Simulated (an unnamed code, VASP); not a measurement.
# Cross-check of Li2O between VASP and the unnamed code, part 2 of 3

One calculation is typed for both programs; each brings its own data sets. How far apart do they land? Of the first pair: The cell is taken from a series of runs on this material, whose earlier steps may have relaxed, scaled, displaced or heated it; both programs get it as it stands.

VASP 6.6.1 and the unnamed code.

So far: The structure; the unnamed code: relaxation of cell and atoms, LDA, pair 1.

### Step 3. VASP: relaxation of cell and atoms, LDA, pair 1

Level of this step: LDA; plane waves and PAW (Li_sv, O) (VASP).

The same cell, functional (in two slightly different forms), mesh and smearing now go to VASP, with its own data sets.

Lines of VASP's logs that name or quote its potential files are left out.

Contents of INCAR:

```
SYSTEM = Li2O
PREC = Accurate
ENCUT = 750
EDIFF = 1E-07
NELM = 120
ISMEAR = 0
SIGMA = 0.02
LREAL = .FALSE.
ALGO = Normal
GGA = CA
NBANDS = 12
LORBIT = 11
LWAVE = .FALSE.
LCHARG = .FALSE.
ISIF = 3
IBRION = 2
NSW = 80
EDIFFG = -0.005
LASPH = .TRUE.
GGA_COMPAT = .FALSE.
NELMIN = 4
EFERMI = MIDGAP
KPAR = 2
```

Contents of POSCAR:

```
Li2O
1.0
    1.5887940000      0.9172910000      2.5945490000
   -1.5887940000      0.9172910000      2.5945490000
    0.0000000000     -1.8345810000      2.5945490000
Li O
2 1
Direct
    0.2499969033      0.2499969033      0.2499970396
    0.7500029150      0.7500029150      0.7500033238
    0.0000000000      0.0000000000      0.0000000000
```

Contents of KPOINTS:

```
Automatic mesh
0
Gamma
8 8 8
0 0 0
```

PAW data sets: Li_sv and O (LDA family, release 64).

Started as:

```console
$ mpirun -np 2 vasp_std
```

Numbers of over 12 decimals in the logs are rounded to 6 here.

Log:

```text
[banner, memory and clock lines left out]
running    2 mpi-ranks, on    1 nodes
 distrk:  each k-point on    1 cores,    2 groups
 distr:  one band on    1 cores,    1 groups

 POSCAR found type information on POSCAR LiO
 POSCAR found :  2 types and       3 ions
|                                                                             |
|           W    W    AA    RRRRR   N    N  II  N    N   GGGG   !!!           |
|           W    W   A  A   R    R  NN   N  II  NN   N  G    G  !!!           |
|           W    W  A    A  R    R  N N  N  II  N N  N  G       !!!           |
|           W WW W  AAAAAA  RRRRR   N  N N  II  N  N N  G  GGG   !            |
|           WW  WW  A    A  R   R   N   NN  II  N   NN  G    G                |
|           W    W  A    A  R    R  N    N  II  N    N   GGGG   !!!           |
|                                                                             |
|     Inconsistent Bravais lattice types found for crystalline and            |
|     reciprocal lattice:                                                     |
|                                                                             |
|        Crystalline: rhombohedral (trigonal)                                 |
|        Reciprocal : body-centered cubic                                     |
|                    (instead of rhombohedral (trigonal))                     |
|                                                                             |
|     In most cases this is due to inaccuracies in the specification of       |
|     the crytalline lattice vectors.                                         |
|                                                                             |
|     Suggested SOLUTIONS:                                                    |
|      ) Refine the lattice parameters of your structure,                     |
|      ) and/or try changing SYMPREC.                                         |
|                                                                             |

 LDA part: xc-table for (Slater(with rela. corr.)+CA(PZ))
 , standard interpolation
 POSCAR, INCAR and KPOINTS ok, starting setup
 FFT: planning ... GRIDC
 FFT: planning ... GRID_SOFT
 FFT: planning ... GRID
 WAVECAR not read
 entering main loop
       N       E                     dE             d eps       ncg     rms          rms(c)
DAV:   1     0.509104292173E+02    0.50910E+02   -0.74086E+03  1560   0.139E+03
DAV:   2    -0.116386433484E+02   -0.62549E+02   -0.59475E+02  1860   0.270E+02
DAV:   3    -0.174594977933E+02   -0.58209E+01   -0.57715E+01  2908   0.605E+01
DAV:   4    -0.175086349031E+02   -0.49137E-01   -0.49131E-01  1840   0.741E+00
DAV:   5    -0.175093005676E+02   -0.66566E-03   -0.66566E-03  2172   0.510E-01    0.728E+00
DAV:   6    -0.158380030074E+02    0.16713E+01   -0.81168E+00  1608   0.162E+01    0.276E+00
DAV:   7    -0.157852428043E+02    0.52760E-01   -0.19511E-01  1816   0.332E+00    0.144E+00
DAV:   8    -0.157614937432E+02    0.23749E-01   -0.66639E-02  1968   0.243E+00    0.367E-01
DAV:   9    -0.157601001650E+02    0.13936E-02   -0.57531E-03  1840   0.683E-01    0.101E-01
DAV:  10    -0.157602007417E+02   -0.10058E-03   -0.28325E-04  1824   0.155E-01    0.372E-02
DAV:  11    -0.157601832130E+02    0.17529E-04   -0.27022E-05  1756   0.621E-02    0.807E-03
DAV:  12    -0.157601830248E+02    0.18815E-06   -0.32042E-06  2140   0.198E-02    0.368E-03
DAV:  13    -0.157601829145E+02    0.11030E-06   -0.11865E-06  1804   0.983E-03    0.946E-04
DAV:  14    -0.157601829115E+02    0.30091E-08   -0.15357E-08   896   0.135E-03
   1 F= -.15760183E+02 E0= -.15760183E+02  d E =-.157602E+02
 curvature:   0.00 expect dE= 0.000E+00 dE for cont linesearch  0.000E+00
 trial: gam= 0.00000 g(F)=  0.291E-08 g(S)=  0.129E-03 ort = 0.000E+00 (trialstep = 0.100E+01)
 search vector abs. value=  0.129E-03
 bond charge predicted
       N       E                     dE             d eps       ncg     rms          rms(c)
DAV:   1    -0.157606777761E+02   -0.49486E-03   -0.73254E-03  1576   0.726E-01    0.159E-01
DAV:   2    -0.157602968017E+02    0.38097E-03   -0.23225E-03  1632   0.329E-01    0.480E-02
DAV:   3    -0.157602752609E+02    0.21541E-04   -0.69891E-05  1816   0.677E-02    0.277E-02
DAV:   4    -0.157602674967E+02    0.77642E-05   -0.12683E-05  2452   0.288E-02    0.303E-03
DAV:   5    -0.157602674645E+02    0.32207E-07   -0.14885E-06  1808   0.130E-02    0.877E-04
DAV:   6    -0.157602674823E+02   -0.17810E-07   -0.47699E-08  1068   0.227E-03
   2 F= -.15760267E+02 E0= -.15760267E+02  d E =-.845708E-04
 trial-energy change:   -0.000085  1 .order   -0.000086   -0.000129   -0.000043
 step:   1.5805(harm=  1.4917)  dis= 0.00001  next Energy=   -15.760280 (dE=-0.967E-04)
 bond charge predicted
       N       E                     dE             d eps       ncg     rms          rms(c)
DAV:   1    -0.157604156388E+02   -0.14817E-03   -0.24712E-03  1576   0.422E-01    0.922E-02
DAV:   2    -0.157602872761E+02    0.12836E-03   -0.78102E-04  1632   0.191E-01    0.279E-02
DAV:   3    -0.157602800286E+02    0.72475E-05   -0.23349E-05  1816   0.392E-02    0.161E-02
DAV:   4    -0.157602774113E+02    0.26173E-05   -0.42904E-06  2460   0.168E-02    0.176E-03
DAV:   5    -0.157602774002E+02    0.11120E-07   -0.49401E-07  1772   0.751E-03
   3 F= -.15760277E+02 E0= -.15760277E+02  d E =-.944886E-04
 curvature:  -0.72 expect dE=-0.247E-06 dE for cont linesearch -0.246E-06
 trial: gam= 0.00000 g(F)=  0.562E-09 g(S)=  0.341E-06 ort =-0.663E-05 (trialstep = 0.112E+01)
 search vector abs. value=  0.342E-06
 reached required accuracy - stopping structural energy minimisation
```

Parts of OUTCAR (step 3):

```text
ion  position               nearest neighbor table
   1  0.250  0.250  0.250-   3 1.95   3 1.95   3 1.95   3 1.95   2 2.25   2 2.25   2 2.25   2 2.25
                             2 2.25   2 2.25
   2  0.750  0.750  0.750-   3 1.95   3 1.95   3 1.95   3 1.95   1 2.25   1 2.25   1 2.25   1 2.25
                             1 2.25   1 2.25
   3  0.000  0.000  0.000-   2 1.95   2 1.95   1 1.95   1 1.95   1 1.95   2 1.95   1 1.95   2 1.95

  LATTYP: Found a trigonal (rhomboedric) cell.
 ALAT       =     3.1776364906
 COS(alpha) =     0.5000151987

 Subroutine GETGRP returns: Found 12 space group operations
 (whereof 12 operations were pure point group operations)

The static configuration has the point symmetry D_3d.

 Found     65 irreducible k-points:

   k-points           NKPTS =     65   k-points in BZ     NKDIM =     65   number of bands    NBANDS=     12

   dimension x,y,z NGX =    28 NGY =   28 NGZ =   28
   dimension x,y,z NGXF=    56 NGYF=   56 NGZF=   56

   ENCUT  =  750.0 eV  55.12 Ry    7.42 a.u.   7.10  7.10  7.10*2*pi/ulx,y,z

   NELECT =      12.0000    total number of electrons

 k-points in reciprocal lattice and weights: Automatic mesh
   0.00000000  0.00000000  0.00000000       0.002
   0.12500000  0.00000000 -0.00000000       0.012
   0.12500000  0.12500000  0.12500000       0.004
   0.25000000  0.00000000 -0.00000000       0.012
   0.25000000  0.25000000  0.25000000       0.004
   0.37500000 -0.00000000  0.00000000       0.012
   0.37500000  0.37500000  0.37500000       0.004
   0.50000000  0.00000000 -0.00000000       0.006
   0.50000000  0.50000000  0.50000000       0.002
[...]
-0.37500000  0.50000000  0.12500000       0.023
  -0.25000000  0.50000000  0.25000000       0.012

 average (electrostatic) potential at core
       1 -62.6198       2 -62.6198       3 -71.5985

 E-fermi :   4.1097

 k-point     1 :       0.0000    0.0000    0.0000
  band No.  band energies     occupation
    ...
      2     -39.6316      2.00000
      3     -13.6076      2.00000
      4       1.6322      2.00000
      5       1.6323      2.00000
      6       1.6323      2.00000
      7       7.5476      0.00000
      8      13.7032      0.00000
      9      13.7035      0.00000
     10      13.7035      0.00000
     11      21.2722      0.00000
    ...

 k-point     2 :       0.1250    0.0000   -0.0000
  band No.  band energies     occupation
    ...
      2     -39.6469      2.00000
      3     -13.5783      2.00000
      4       1.0831      2.00000
      5       1.5487      2.00000
      6       1.5487      2.00000
      7       7.9374      0.00000
      8      13.8080      0.00000
      9      13.9447      0.00000
     10      13.9449      0.00000
     11      19.8212      0.00000
    ...

 k-point     3 :       0.1250    0.1250    0.1250
  band No.  band energies     occupation
    ...
      2     -39.6469      2.00000
      3     -13.5783      2.00000
      4       1.0831      2.00000
      5       1.5487      2.00000
      6       1.5487      2.00000
      7       7.9374      0.00000
      8      13.8077      0.00000
      9      13.9449      0.00000
     10      13.9449      0.00000
     11      19.8212      0.00000
    ...

  Total        0.0027347      0.0027347      0.0025010      0.0000000      0.0000000      0.0000000
  in kB        0.1938848      0.1938848      0.1773204      0.0000000      0.0000000      0.0000000
  external PRESSURE =       0.1883633 kB  Pullay stress =       0.0000000 kB

  energy-cutoff  :      750.00
  volume of cell :       22.60
      direct lattice vectors                 reciprocal lattice vectors
     1.586708579  0.916086981  2.591118066     0.315117727  0.181933300  0.128644571
    -1.586708579  0.916086981  2.591118066    -0.315117727  0.181933300  0.128644571
    -0.000000000 -1.832172964  2.591118066     0.000000000 -0.363866599  0.128644641

 POSITION                                       TOTAL-FORCE (eV/Angst)
 -----------------------------------------------------------------------------------
     -0.00000     -0.00000      1.94333         0.000000      0.000000      0.000076
     -0.00000     -0.00000      5.83003         0.000000     -0.000000     -0.000076
      0.00000      0.00000      0.00000        -0.000000      0.000000     -0.000000
 -----------------------------------------------------------------------------------
    total drift:                               -0.000000      0.000476     -0.000000

  FREE ENERGIE OF THE ION-ELECTRON SYSTEM (eV)
  ---------------------------------------------------
  free  energy   TOTEN  =       -15.7602774002 eV

  energy  without entropy=      -15.7602774002  energy(sigma->0) =      -15.76027740

 reached required accuracy - stopping structural energy minimisation

 total charge
# of ion       s       p       d       tot
------------------------------------------
    1        2.043   0.123   0.000   2.166
    2        2.043   0.123   0.000   2.166
    3        1.519   3.517   0.000   5.035
--------------------------------------------------
tot          5.604   3.763   0.000   9.367

[... 3 further parts left out ...]
```

CONTCAR:

```
Li2O
   1.00000000000000
     1.5867085788585957    0.9160869805734395    2.5911180656205297
    -1.5867085788585957    0.9160869805734395    2.5911180656205297
    -0.0000000000000000   -1.8321729637818229    2.5911180660880446
  Li              O
     2     1
Direct
     0.2499986050874827    0.2499986050874827    0.2499987413874777
     0.7500012132125218    0.7500012132125218    0.7500016220125204
     0.0000000000000000    0.0000000000000000    0.0000000000000000
```

### Step 4. Comparison

Known differences besides the potentials themselves: the two LDA forms differ slightly; the cutoff is 420 eV in the unnamed code and 750 eV in VASP; VASP's log shows a relativistic correction to its local exchange, the unnamed code's none; the unnamed code adds a Pulay correction to the stress that steers its cell, VASP none. Total energies have different zeros and are not compared.

The two programs side by side:

| quantity | unnamed code | VASP | difference |
| --- | --- | --- | --- |
| volume (Å³) | 22.69 | 22.60 | +0.40 % |
| edge a after relaxation, in the typed setting (Å) | 3.178 | 3.173 | +0.13 % |

### Step 5. The unnamed code: relaxation of cell and atoms, LDA, pair 2

The relaxed volume is the usual yardstick between codes: in a stiff, nearly cubic crystal its relative difference is about their pressure difference at one cell divided by the bulk modulus. Its start cell is another than that of the pair before, and may be another structure of the material.

The two relaxations start from unlike cells of this crystal, so only their ends are compared.

Contents of input.yaml:

```yaml
crystal:
  lattice:
    - [1.812, 1.04615869, 2.65666667]
    - [-1.812, 1.04615869, 2.65666667]
    - [0.0, -2.09231738, 2.65666667]
  atoms:
    - { symbol: Li, position: [0.25, 0.25, 0.25] }
    - { symbol: Li, position: [0.75, 0.75, 0.75] }
    - { symbol: O, position: [0.0, 0.0, 0.0] }
kpoints:
  mp_grid: { grid: [6, 6, 6] }
hamiltonian:
  xc: lda
scf:
  occupations: { method: gaussian, width: 0.1 }
output:
  forces: true
  stress: true
  eigenvalues: true
relax:
  adjacent_minimum: "off"
  f_tol: 0.05
  max_steps: 80
  cell: { stress_tol: 0.5 }
```

Started as:

```console
$ dft run input.yaml --threads 4 --pin off --max-ram 9216MiB --backend cpu --events-out ev --progress --plain --runs-dir out
```

Log:

```text
[...]
Crystal: 3 atoms, lattice volume = 30.216 Å³
Basis set: ecut = 420 eV, 597 PW (Γ)
Bands: 10, of which v1, the nominal top of the filled ones, is band 6 counted from 1 (5 counted from 0)
Symmetry: 12 space group operations
[...]
k-points: 32 of 216
[...]
--- Band table (eV; the first three rows and the last of 32) ---
[...]
--- Relaxed structure (6 steps of the walk, 6 accepted, 2 SCFs on fresh bases) ---
[...]
cell:  # Å, volume = 22.6876 Å³
    - [1.588794, 0.917291, 2.594549]
    - [-1.588794, 0.917291, 2.594549]
    - [0, -1.834581, 2.594549]
  atoms:
    - { symbol: Li, position: [0.249997, 0.249997, 0.249997] }
    - { symbol: Li, position: [0.750003, 0.750003, 0.750003] }
    - { symbol: O, position: [0, 0, 0] }
[key lines of the parts left out:]
SCF converged after 7 iterations
Free energy (F): -961.920985 eV
Fermi energy:    5.623710 eV
P = ⅓ Tr σ = -0.0078 GPa (-0.078 kbar)
```

Elapsed: 1.7 s, on 4 threads of Intel Xeon Platinum 8488C (Sapphire Rapids), shared host; peak memory 0.33 GiB.

### Step 6. VASP: relaxation of cell and atoms, LDA, pair 2

Its own start cell and the same functional (in two slightly different forms), mesh and smearing now go to VASP, with its own data sets.

Changes to INCAR since step 3:

```diff
@@ -6,3 +6,3 @@
 ISMEAR = 0
-SIGMA = 0.02
+SIGMA = 0.1
 LREAL = .FALSE.
```

Contents of POSCAR:

```
Li2O
1.0
    1.5894279665      0.9176569341      2.5925497489
   -1.5894279665      0.9176569341      2.5925497489
    0.0000000000     -1.8353130182      2.5925497621
Li O
2 1
Direct
    0.2499493379      0.2499493379      0.2499494574
    0.7500503773      0.7500503773      0.7500507358
    0.0000000000      0.0000000000      0.0000000000
```

Contents of KPOINTS:

```
Automatic mesh
0
Gamma
6 6 6
0 0 0
```

Started as:

```console
$ mpirun -np 2 vasp_std
```

Log:

```text
[banner, memory and clock lines left out]
running    2 mpi-ranks, on    1 nodes
[...]
LDA part: xc-table for (Slater(with rela. corr.)+CA(PZ))
 , standard interpolation
 POSCAR, INCAR and KPOINTS ok, starting setup
[...]
entering main loop
       N       E                     dE             d eps       ncg     rms          rms(c)
DAV:   1     0.519743947167E+02    0.51974E+02   -0.75025E+03   768   0.140E+03
DAV:   2    -0.114803427462E+02   -0.63455E+02   -0.60316E+02   912   0.272E+02
DAV:   3    -0.174306669062E+02   -0.59503E+01   -0.58981E+01  1436   0.618E+01
DAV:   4    -0.175088080917E+02   -0.78141E-01   -0.78095E-01   972   0.764E+00
[...]
DAV:  11    -0.157601229658E+02    0.14885E-04   -0.23233E-05   880   0.575E-02    0.759E-03
DAV:  12    -0.157601227970E+02    0.16883E-06   -0.27242E-06  1072   0.183E-02    0.319E-03
DAV:  13    -0.157601227260E+02    0.70975E-07   -0.92551E-07   888   0.883E-03
   1 F= -.15760123E+02 E0= -.15760123E+02  d E =-.157601E+02
[...]
DAV:   3    -0.157602234584E+02    0.23057E-04   -0.71196E-05   904   0.714E-02    0.289E-02
DAV:   4    -0.157602148847E+02    0.85737E-05   -0.15498E-05  1276   0.302E-02    0.353E-03
DAV:   5    -0.157602148180E+02    0.66682E-07   -0.16211E-06   908   0.133E-02    0.105E-03
DAV:   6    -0.157602148355E+02   -0.17475E-07   -0.50425E-08   548   0.251E-03
   2 F= -.15760215E+02 E0= -.15760215E+02  d E =-.921095E-04
 trial-energy change:   -0.000092  1 .order   -0.000093   -0.000139   -0.000048
 step:   1.6229(harm=  1.5317)  dis= 0.00032  next Energy=   -15.760230 (dE=-0.107E-03)
[...]
N       E                     dE             d eps       ncg     rms          rms(c)
DAV:   1    -0.157603859273E+02   -0.17111E-03   -0.31419E-03   768   0.500E-01    0.995E-02
DAV:   2    -0.157602393579E+02    0.14657E-03   -0.95084E-04   832   0.225E-01    0.310E-02
DAV:   3    -0.157602303740E+02    0.89839E-05   -0.27257E-05   904   0.443E-02    0.181E-02
DAV:   4    -0.157602270053E+02    0.33687E-05   -0.61040E-06  1272   0.190E-02    0.220E-03
DAV:   5    -0.157602269803E+02    0.25030E-07   -0.63621E-07   888   0.840E-03
   3 F= -.15760227E+02 E0= -.15760227E+02  d E =-.104254E-03
[...]
reached required accuracy - stopping structural energy minimisation
```

OUTCAR, selected parts (step 6):

```text
  Total        0.0006322      0.0006322      0.0111798      0.0000000      0.0000000     -0.0000000
  in kB        0.0448263      0.0448263      0.7927238      0.0000000      0.0000001     -0.0000000
  external PRESSURE =       0.2941255 kB  Pullay stress =       0.0000000 kB

 POSITION                                       TOTAL-FORCE (eV/Angst)
 -----------------------------------------------------------------------------------
      0.00000     -0.00000      1.94248         0.000000      0.000000      0.001019
      0.00000     -0.00000      5.82772        -0.000000     -0.000000     -0.001019
     -0.00000      0.00000      0.00000         0.000000     -0.000000     -0.000000
 -----------------------------------------------------------------------------------
    total drift:                               -0.000000      0.000417      0.000465

  FREE ENERGIE OF THE ION-ELECTRON SYSTEM (eV)
  ---------------------------------------------------
  free  energy   TOTEN  =       -15.7602269803 eV

  energy  without entropy=      -15.7602269803  energy(sigma->0) =      -15.76022698

[... 1 part as in an earlier step ...]

[... 3 further parts left out ...]
[key lines of the parts left out:]
E-fermi :   4.1109
```

### Step 7. Differences

Compared:

| quantity | unnamed code | VASP | difference |
| --- | --- | --- | --- |
| volume (Å³) | 22.69 | 22.60 | +0.41 % |
| edge a after relaxation, in the typed setting (Å) | 3.178 | 3.173 | +0.15 % |

(Part 2 of 3 ends here.)

[Lines on the potential files, build, host, timing and source positions are cut from VASP's logs without a mark.]

[Logs are printed without paths, hosts, clocks, repeated set-up lines and the standing remarks that a program may print on its own settings, such as how far it seeks lower states.]

[Hosts, paths, dates, database ids (printed as entryN), source tags and the programs' standing remarks are cut or masked in the printed files.]

[VASP runs that did not converge can be left out without a line of their own.]
